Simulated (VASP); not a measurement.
# Gap of HfO2, level by level, part 5 of 6

How does the gap of HfO2 depend on the functional? The start is a cell from a database of measured crystal structures.

VASP 6.6.1, plane waves and PAW; the level of theory is named at each step.

So far, least gap on mesh and path (eV): step 2 (bands, level LDA, k 3×3×3) 3.93; step 5 (bands, level r2SCAN, k 3×3×3) 4.62; step 6 (bands, level TB-mBJ, k 3×3×3) 5.74; step 7 (bands, level AM05, k 3×3×3) 4.04; step 8 (bands, level BLYP, k 3×3×3) 4.16.

### 10. Bands with HSE06, k 3×3×3

This step: HSE06; plane waves and PAW (Hf_pv, O) (VASP 6.6.1).

HSE06 mixes in a quarter of exact exchange at short range, at far higher cost; in semiconductors this cures much of the gap error, while metals seldom gain.

File INCAR:

```
SYSTEM = HfO2
PREC = Accurate
ENCUT = 520
EDIFF = 1E-06
NELM = 100
ISMEAR = 0
SIGMA = 0.02
LREAL = .FALSE.
ALGO = Normal
LHFCALC = .TRUE.
AEXX = 0.25
GGA = PE
HFSCREEN = 0.2
LASPH = .TRUE.
NBANDS = 56
PRECFOCK = Fast
LORBIT = 11
LWAVE = .FALSE.
LCHARG = .FALSE.
KPAR = 2
```

File POSCAR:

```
HfO2
1.0
    5.1180000000      0.0000000000      0.0000000000
    0.0000000000      5.1857000000      0.0000000000
   -0.8586630598      0.0000000000      5.2138671406
Hf O
4 8
Direct
    0.2755000000      0.0397000000      0.2080000000
    0.7245000000      0.5397000000      0.2920000000
    0.7245000000      0.9603000000      0.7920000000
    0.2755000000      0.4603000000      0.7080000000
    0.4487000000      0.7581000000      0.4801000000
    0.5513000000      0.2581000000      0.0199000000
    0.5513000000      0.2419000000      0.5199000000
    0.4487000000      0.7419000000      0.9801000000
    0.0742000000      0.3316000000      0.3467000000
    0.9258000000      0.8316000000      0.1533000000
    0.9258000000      0.6684000000      0.6533000000
    0.0742000000      0.1684000000      0.8467000000
```

File KPOINTS:

```
Automatic mesh
0
Gamma
3 3 3
0 0 0
```

File KPOINTS_OPT:

```
Line mode
6
Line-mode
Reciprocal
  0.00000000   0.00000000   0.00000000 GAMMA
  0.00000000   0.00000000   0.50000000 Y

  0.00000000   0.00000000   0.50000000 Y
 -0.43273102   0.00000000   0.57260065 H

 -0.43273102   0.00000000   0.57260065 H
 -0.50000000   0.00000000   0.50000000 C

 -0.50000000   0.00000000   0.50000000 C
 -0.50000000   0.50000000   0.50000000 E

 -0.50000000   0.50000000   0.50000000 E
 -0.56726898   0.50000000   0.42739935 M1

 -0.56726898   0.50000000   0.42739935 M1
 -0.50000000   0.50000000   0.00000000 A

 -0.50000000   0.50000000   0.00000000 A
 -0.50000000   0.00000000   0.00000000 X

 -0.50000000   0.00000000   0.00000000 X
 -0.56726898   0.00000000   0.42739935 H1

 -0.43273102   0.50000000   0.57260065 M
  0.00000000   0.50000000   0.50000000 D

  0.00000000   0.50000000   0.50000000 D
  0.00000000   0.50000000   0.00000000 Z

  0.00000000   0.00000000   0.50000000 Y
  0.00000000   0.50000000   0.50000000 D
```

Potentials, in the order of the species: Hf_pv and O (PBE family, release 64).

The run starts from files that an earlier step left in the folder.

On the command line:

```console
$ mpirun -np 8 vasp_std
```

Output:

```text
[banner, memory and clock lines left out]
running    8 mpi-ranks, on    1 nodes
[...]
|                                                                             |
|           W    W    AA    RRRRR   N    N  II  N    N   GGGG   !!!           |
|           W    W   A  A   R    R  NN   N  II  NN   N  G    G  !!!           |
|           W    W  A    A  R    R  N N  N  II  N N  N  G       !!!           |
|           W WW W  AAAAAA  RRRRR   N  N N  II  N  N N  G  GGG   !            |
|           WW  WW  A    A  R   R   N   NN  II  N   NN  G    G                |
|           W    W  A    A  R    R  N    N  II  N    N   GGGG   !!!           |
|                                                                             |
|     For optimal performance we recommend to set                             |
|       NCORE = 2 up to number-of-cores-per-socket                            |
|     NCORE specifies how many cores store one orbital (NPAR=cpu/NCORE).      |
|     This setting can greatly improve the performance of VASP for DFT.       |
[...]
DAV:   9    -0.146305653267E+03    0.49649E-06   -0.39198E-06  1160   0.106E-02
   1 F= -.14630565E+03 E0= -.14630565E+03  d E =-.628119E-14
 Start KPOINTS_OPT (optional k-point list driver)
k-point batch [1-10\66]
       N       E                     dE             ncg
DAV:   1    -0.204744779934E+04   -0.13684E+05     1120
DAV:   2    -0.908803434824E+04   -0.70406E+04     1296
DAV:   3    -0.980988826813E+04   -0.72185E+03     1248
DAV:   4    -0.983952432455E+04   -0.29636E+02     1368
[...]
DAV:   8    -0.984034393272E+04   -0.30817E-04     1072
DAV:   9    -0.984034393436E+04   -0.16380E-05      952
DAV:  10    -0.984034393447E+04   -0.11441E-06      896
[...]
k-point batch [61-66\66]
       N       E                     dE             ncg
DAV:   1     0.608698067020E+04   -0.12605E+05      672
DAV:   2     0.179775683850E+04   -0.42892E+04      792
DAV:   3     0.136939973142E+04   -0.42836E+03      752
DAV:   4     0.135320305146E+04   -0.16197E+02      824
DAV:   5     0.135279074512E+04   -0.41231E+00      800
DAV:   6     0.135278102182E+04   -0.97233E-02      784
DAV:   7     0.135278071031E+04   -0.31151E-03      776
DAV:   8     0.135278069759E+04   -0.12720E-04      624
DAV:   9     0.135278069691E+04   -0.67994E-06      568
```

Run time: 85 min. Hardware: 8 MPI ranks of Intel Xeon Platinum 8259CL at 2.50GHz (Skylake/Cascade Lake), shared host; peak memory 3.1 GiB; 9.6 h of CPU time.

Parts of OUTCAR (step 10):

```text
 POSITION                                       TOTAL-FORCE (eV/Angst)
 -----------------------------------------------------------------------------------
      1.23141      0.20587      1.08448         0.013579      0.053919     -0.077496
      3.45726      2.79872      1.52245        -0.013579      0.053919      0.077496
      3.02793      4.97983      4.12938        -0.013579     -0.053919      0.077496
      0.80208      2.38698      3.69142         0.013579     -0.053919     -0.077496
      1.88420      3.93128      2.50318         0.009897     -0.039510     -0.094972
      2.80447      1.33843      0.10376        -0.009897     -0.039510      0.094972
      2.37513      1.25442      2.71069        -0.009897      0.039510      0.094972
      1.45487      3.84727      5.11011         0.009897      0.039510     -0.094972
      0.08206      1.71958      1.80765        -0.360400      0.192510     -0.011859
      4.60661      4.31243      0.79929         0.360400      0.192510      0.011859
      4.17728      3.46612      3.40622         0.360400     -0.192510      0.011859
     -0.34727      0.87327      4.41458        -0.360400     -0.192510     -0.011859
 -----------------------------------------------------------------------------------
    total drift:                               -0.000000      0.000000     -0.000001

  FREE ENERGIE OF THE ION-ELECTRON SYSTEM (eV)
  ---------------------------------------------------
  free  energy   TOTEN  =      -146.3056532673 eV

  energy  without entropy=     -146.3056532673  energy(sigma->0) =     -146.30565327

[... 1 part as in an earlier step ...]

[... 2 further parts left out ...]
[key lines of the parts left out:]
E-fermi :   2.0779
```

The electronic bands at the labelled points (eV, zero at the valence-band top; v1 is the highest filled band, c1 the lowest empty one):

```tsv
point	v4	v3	v2	v1	c1	c2	c3	c4
Γ	-0.57	-0.56	-0.19	0.00	6.14	6.77	6.94	7.21
0.60 of the way	-0.79	-0.66	-0.46	-0.31	6.27	6.57	6.78	7.17
Y	-0.90	-0.90	-0.52	-0.52	6.42	6.42	6.91	6.91
0.40 of the way	-0.98	-0.85	-0.57	-0.40	6.18	6.44	6.81	7.03
H	-1.15	-0.79	-0.70	-0.38	5.94	6.16	7.12	7.24
0.40 of the way	-1.13	-0.88	-0.65	-0.44	5.97	6.11	7.17	7.25
C	-1.04	-1.04	-0.54	-0.54	6.03	6.03	7.22	7.22
0.40 of the way	-0.94	-0.94	-0.62	-0.62	6.05	6.05	7.12	7.12
E	-1.10	-1.10	-0.80	-0.80	6.21	6.21	6.95	6.95
0.40 of the way	-1.10	-1.10	-0.79	-0.79	6.21	6.21	6.95	6.95
M1	-1.10	-1.10	-0.76	-0.76	6.23	6.23	6.98	6.98
0.40 of the way	-1.14	-1.14	-0.74	-0.74	6.32	6.32	6.96	6.96
A	-0.97	-0.97	-0.63	-0.63	6.42	6.42	6.94	6.94
0.40 of the way	-1.06	-0.74	-0.68	-0.44	6.12	6.37	6.91	7.19
X	-0.76	-0.59	-0.52	-0.09	5.69	6.82	6.89	6.95
0.60 of the way	-1.01	-0.89	-0.60	-0.11	5.79	6.43	6.99	7.12
H1	-1.15	-0.79	-0.70	-0.38	5.94	6.16	7.12	7.24
jump to M	-1.10	-1.10	-0.76	-0.76	6.23	6.23	6.98	6.98
0.40 of the way	-1.05	-1.05	-0.68	-0.68	6.31	6.31	7.09	7.09
D	-0.98	-0.98	-0.68	-0.68	6.63	6.63	6.79	6.79
0.40 of the way	-0.85	-0.85	-0.60	-0.60	6.68	6.68	6.92	6.92
Z	-0.85	-0.85	-0.47	-0.47	6.74	6.74	7.27	7.27
jump to Y	-0.90	-0.90	-0.52	-0.52	6.42	6.42	6.91	6.91
0.40 of the way	-0.86	-0.86	-0.61	-0.61	6.46	6.46	6.99	6.99
D	-0.98	-0.98	-0.68	-0.68	6.63	6.63	6.79	6.79
```

Of the projections kept (Hf, O), the largest for each band there; the rest of the weight can lie on other orbitals:

```tsv
point	v4	v3	v2	v1	c1	c2	c3	c4
Γ	O 0.92	O 0.88	O 0.92	O 1.00	Hf 0.95	Hf 0.98	Hf 0.86	Hf 0.91
Y	O 0.84	O 0.84	O 0.93	O 0.93	Hf 0.86	Hf 0.86	Hf 0.95	Hf 0.95
H	O 0.86	O 0.94	O 0.87	O 0.94	Hf 0.89	Hf 0.90	Hf 0.87	Hf 0.86
C	O 0.88	O 0.88	O 0.92	O 0.92	Hf 0.90	Hf 0.90	Hf 0.85	Hf 0.85
E	O 0.84	O 0.84	O 0.87	O 0.87	Hf 0.88	Hf 0.88	Hf 0.93	Hf 0.93
M1	O 0.84	O 0.84	O 0.88	O 0.88	Hf 0.87	Hf 0.87	Hf 0.93	Hf 0.93
```

The gap is 5.69 eV, indirect, from Γ to X. Against LDA that is +1.76 eV; this run took 38 times the core time, on fewer points of the path.

### 11. Bands with PBE + SOC

This step: PBE, spin-orbit coupling; plane waves and PAW (Hf_pv, O) (VASP 6.6.1).

Spin-orbit coupling needs spinors and the noncollinear program, where each band holds one electron.

File INCAR:

```
SYSTEM = HfO2
PREC = Accurate
ENCUT = 520
EDIFF = 1E-06
NELM = 100
ISMEAR = 0
SIGMA = 0.02
LREAL = .FALSE.
ALGO = Normal
GGA = PE
LNONCOLLINEAR = .TRUE.
MAGMOM = 0 0 0 0 0 0 0 0 0 0 0 0 0 0 0 0 0 0 0 0 0 0 0 0 0 0 0 0 0 0 0 0 0 0 0 0
NBANDS = 112
GGA_COMPAT = .FALSE.
LASPH = .TRUE.
LSORBIT = .TRUE.
LMAXMIX = 4
LORBIT = 11
LWAVE = .FALSE.
LCHARG = .FALSE.
KPAR = 8
```

POSCAR is that of step 10.

File KPOINTS:

```
Automatic mesh
0
Gamma
4 4 4
0 0 0
```

KPOINTS_OPT: that of step 10 with these lines changed.

```diff
@@ -1,3 +1,3 @@
 Line mode
-6
+12
 Line-mode
```

On the command line:

```console
$ mpirun -np 8 vasp_ncl
```

Output:

```text
[banner, memory and clock lines left out]
running    8 mpi-ranks, on    1 nodes
[...]
[... a notice as in an earlier step ...]

 LDA part: xc-table for (Slater+PW92), standard interpolation
 POSCAR, INCAR and KPOINTS ok, starting setup
[...]
entering main loop
       N       E                     dE             d eps       ncg     rms          rms(c)
DAV:   1     0.596267156756E+03    0.59627E+03   -0.49656E+04  6720   0.157E+03
DAV:   2    -0.101077591487E+03   -0.69734E+03   -0.66592E+03  8112   0.420E+02
DAV:   3    -0.145615437883E+03   -0.44538E+02   -0.44243E+02  8024   0.962E+01
DAV:   4    -0.146370471652E+03   -0.75503E+00   -0.75269E+00  8040   0.132E+01
[...]
DAV:  14    -0.124527831235E+03   -0.39925E-04   -0.38843E-05  7696   0.294E-02    0.375E-02
DAV:  15    -0.124527833481E+03   -0.22462E-05   -0.36780E-06  7232   0.104E-02    0.586E-03
DAV:  16    -0.124527834061E+03   -0.57928E-06   -0.15887E-06  5992   0.595E-03
   1 F= -.12452783E+03 E0= -.12452783E+03  d E =-.202322E-12  mag=     0.0000     0.0000    -0.0000
 Start KPOINTS_OPT (optional k-point list driver)
k-point batch [1-30\132]
       N       E                     dE             ncg
DAV:   1    -0.368161919682E+04   -0.43968E+05     6720
DAV:   2    -0.231040619304E+05   -0.19422E+05     7864
DAV:   3    -0.245504753488E+05   -0.14464E+04     8200
DAV:   4    -0.245844896539E+05   -0.34014E+02     8088
[...]
DAV:   8    -0.245856195953E+05   -0.49313E-04     7424
DAV:   9    -0.245856195979E+05   -0.26235E-05     5648
DAV:  10    -0.245856195981E+05   -0.18441E-06     5184
[...]
k-point batch [121-132\132]
       N       E                     dE             ncg
DAV:   1     0.335665723002E+05   -0.22872E+05     2688
DAV:   2     0.257370041924E+05   -0.78296E+04     3144
DAV:   3     0.251465338809E+05   -0.59047E+03     3264
DAV:   4     0.251329036915E+05   -0.13630E+02     3240
[...]
DAV:   8     0.251324610682E+05   -0.25807E-04     2856
DAV:   9     0.251324610667E+05   -0.15449E-05     2296
DAV:  10     0.251324610666E+05   -0.95526E-07     2040
```

Wall time 11 min (8 MPI ranks); peak memory 11 GiB; 1.5 h of CPU time.

From OUTCAR (step 11):

```text
  Total        2.4082367      1.8073453      2.9674573      0.0000000      0.0000000      0.2333718
  in kB       27.8831684     20.9258967     34.3579644      0.0000000      0.0000000      2.7020368
  external PRESSURE =      27.7223432 kB  Pullay stress =       0.0000000 kB

 POSITION                                       TOTAL-FORCE (eV/Angst)
 -----------------------------------------------------------------------------------
      1.23141      0.20587      1.08448         0.159616      0.022252      0.042458
      3.45726      2.79872      1.52245        -0.159616      0.022252     -0.042458
      3.02793      4.97983      4.12938        -0.159616     -0.022252     -0.042458
      0.80208      2.38698      3.69142         0.159616     -0.022252      0.042458
      1.88420      3.93128      2.50318        -0.112162     -0.030467     -0.082825
      2.80447      1.33843      0.10376         0.112162     -0.030467      0.082825
      2.37513      1.25442      2.71069         0.112162      0.030467      0.082825
      1.45487      3.84727      5.11011        -0.112162      0.030467     -0.082825
      0.08206      1.71958      1.80765        -0.404941      0.181088     -0.120243
      4.60661      4.31243      0.79929         0.404941      0.181088      0.120243
      4.17728      3.46612      3.40622         0.404941     -0.181088      0.120243
     -0.34727      0.87327      4.41458        -0.404941     -0.181088     -0.120243
 -----------------------------------------------------------------------------------
    total drift:                                0.000000     -0.000000      0.000000

  FREE ENERGIE OF THE ION-ELECTRON SYSTEM (eV)
  ---------------------------------------------------
[...]
1        0.000  -0.000   0.000   0.000
    2       -0.000   0.000  -0.000  -0.000
    3        0.000  -0.000   0.000   0.000
    4       -0.000   0.000  -0.000  -0.000
    5       -0.000  -0.000   0.000  -0.000
    6        0.000   0.000   0.000   0.000
    7       -0.000  -0.000   0.000  -0.000
    8        0.000   0.000   0.000   0.000
    9       -0.000  -0.000   0.000  -0.000
   10        0.000   0.000   0.000   0.000
   11       -0.000  -0.000   0.000  -0.000
   12        0.000   0.000   0.000   0.000
--------------------------------------------------
tot         -0.000   0.000   0.000   0.000

 magnetization (y)
# of ion       s       p       d       tot
------------------------------------------
    1       -0.000  -0.000  -0.000  -0.000
    2       -0.000  -0.000  -0.000  -0.000
    3       -0.000  -0.000  -0.000  -0.000
    4       -0.000  -0.000  -0.000  -0.000
    5        0.000   0.000   0.000   0.000
    6        0.000   0.000   0.000   0.000
    7        0.000   0.000   0.000   0.000
    8        0.000   0.000   0.000   0.000
    9        0.000   0.000   0.000   0.000
   10        0.000   0.000   0.000   0.000
   11        0.000   0.000   0.000   0.000
   12        0.000   0.000   0.000   0.000
--------------------------------------------------
tot         -0.000   0.000  -0.000   0.000

 magnetization (z)
# of ion       s       p       d       tot
------------------------------------------
    1       -0.000   0.000   0.000   0.000
    2        0.000  -0.000  -0.000  -0.000
    3       -0.000   0.000   0.000   0.000
    4        0.000  -0.000  -0.000  -0.000
    5        0.000   0.000   0.000   0.000
    6       -0.000  -0.000   0.000  -0.000
    7        0.000   0.000   0.000   0.000
    8       -0.000  -0.000   0.000  -0.000
    9       -0.000  -0.000   0.000  -0.000
   10        0.000   0.000   0.000   0.000
   11       -0.000  -0.000   0.000  -0.000
   12        0.000   0.000   0.000   0.000
--------------------------------------------------
tot          0.000  -0.000   0.000  -0.000

[... 1 part as in an earlier step ...]

[... 2 further parts left out ...]
[key lines of the parts left out:]
E-fermi :   3.1671
```

At this level the cell is under a pressure of 2.8 GPa, so at these settings it is away from equilibrium.

Electronic bands along the path, in eV, zero at the valence-band top; v1 is the highest filled band, c1 the lowest empty one:

```tsv
point	v4	v3	v2	v1	c1	c2	c3	c4
Γ	-0.15	-0.15	0.00	0.00	4.52	4.52	5.06	5.06
0.55 of the way	-0.36	-0.36	-0.26	-0.26	4.62	4.62	4.92	4.92
Y	-0.48	-0.48	-0.48	-0.48	4.76	4.76	4.76	4.76
0.45 of the way	-0.51	-0.51	-0.35	-0.35	4.50	4.50	4.75	4.75
H	-0.62	-0.62	-0.34	-0.34	4.31	4.31	4.51	4.51
0.45 of the way	-0.58	-0.58	-0.41	-0.41	4.35	4.35	4.46	4.46
C	-0.49	-0.49	-0.49	-0.49	4.40	4.40	4.40	4.40
0.45 of the way	-0.61	-0.61	-0.59	-0.59	4.40	4.40	4.44	4.44
E	-0.75	-0.75	-0.68	-0.68	4.55	4.55	4.59	4.59
0.45 of the way	-0.74	-0.74	-0.67	-0.67	4.56	4.56	4.59	4.59
M1	-0.72	-0.72	-0.66	-0.66	4.57	4.57	4.61	4.61
0.45 of the way	-0.69	-0.69	-0.66	-0.66	4.69	4.69	4.72	4.72
A	-0.57	-0.57	-0.57	-0.57	4.79	4.79	4.79	4.79
0.45 of the way	-0.62	-0.62	-0.38	-0.38	4.44	4.44	4.74	4.74
X	-0.47	-0.47	-0.09	-0.09	4.09	4.09	5.11	5.11
0.45 of the way	-0.51	-0.51	-0.05	-0.05	4.14	4.14	4.88	4.88
H1	-0.62	-0.62	-0.34	-0.34	4.31	4.31	4.51	4.51
jump to M	-0.72	-0.72	-0.66	-0.66	4.57	4.57	4.61	4.61
0.45 of the way	-0.64	-0.64	-0.59	-0.59	4.67	4.67	4.68	4.68
D	-0.63	-0.63	-0.58	-0.58	4.92	4.92	4.97	4.97
0.45 of the way	-0.54	-0.54	-0.50	-0.50	5.00	5.00	5.03	5.03
Z	-0.41	-0.41	-0.41	-0.41	5.06	5.06	5.06	5.06
jump to Y	-0.48	-0.48	-0.48	-0.48	4.76	4.76	4.76	4.76
0.45 of the way	-0.57	-0.57	-0.56	-0.56	4.78	4.78	4.84	4.84
D	-0.63	-0.63	-0.58	-0.58	4.92	4.92	4.97	4.97
```

Of the projections kept (Hf, O), the largest for each band there; the rest of the weight can lie on other orbitals:

```tsv
point	v4	v3	v2	v1	c1	c2	c3	c4
Γ	O 0.92	O 0.92	O 1.00	O 1.00	Hf 0.94	Hf 0.94	Hf 0.98	Hf 0.98
Y	O 0.93	O 0.93	O 0.93	O 0.93	Hf 0.85	Hf 0.85	Hf 0.85	Hf 0.85
H	O 0.86	O 0.86	O 0.93	O 0.93	Hf 0.88	Hf 0.88	Hf 0.89	Hf 0.89
C	O 0.91	O 0.91	O 0.91	O 0.91	Hf 0.88	Hf 0.88	Hf 0.88	Hf 0.88
E	O 0.87	O 0.87	O 0.87	O 0.87	Hf 0.85	Hf 0.85	Hf 0.86	Hf 0.86
M1	O 0.87	O 0.87	O 0.88	O 0.88	Hf 0.85	Hf 0.85	Hf 0.86	Hf 0.86
```

The gap is 4.09 eV, indirect, from Γ to X. Against PBE that is -0.02 eV, on another mesh; this run took 5.4 times the core time.

(Continued in part 6 of 6.)

[Lines on the potential files, build, host, timing and source positions are cut from VASP's logs without a mark.]

[Logs are printed without paths, hosts, clocks, repeated set-up lines and the standing remarks that a program may print on its own settings, such as how far it seeks lower states.]

[Hosts, paths, dates, database ids (printed as entryN), source tags and the programs' standing remarks are cut or masked in the printed files.]

[A measured line is paired with the nearest computed mode of its activity, which favours agreement.]

[In band tables of VASP the shares of atoms and orbitals are scaled to a sum of 1 inside the atoms' spheres.]
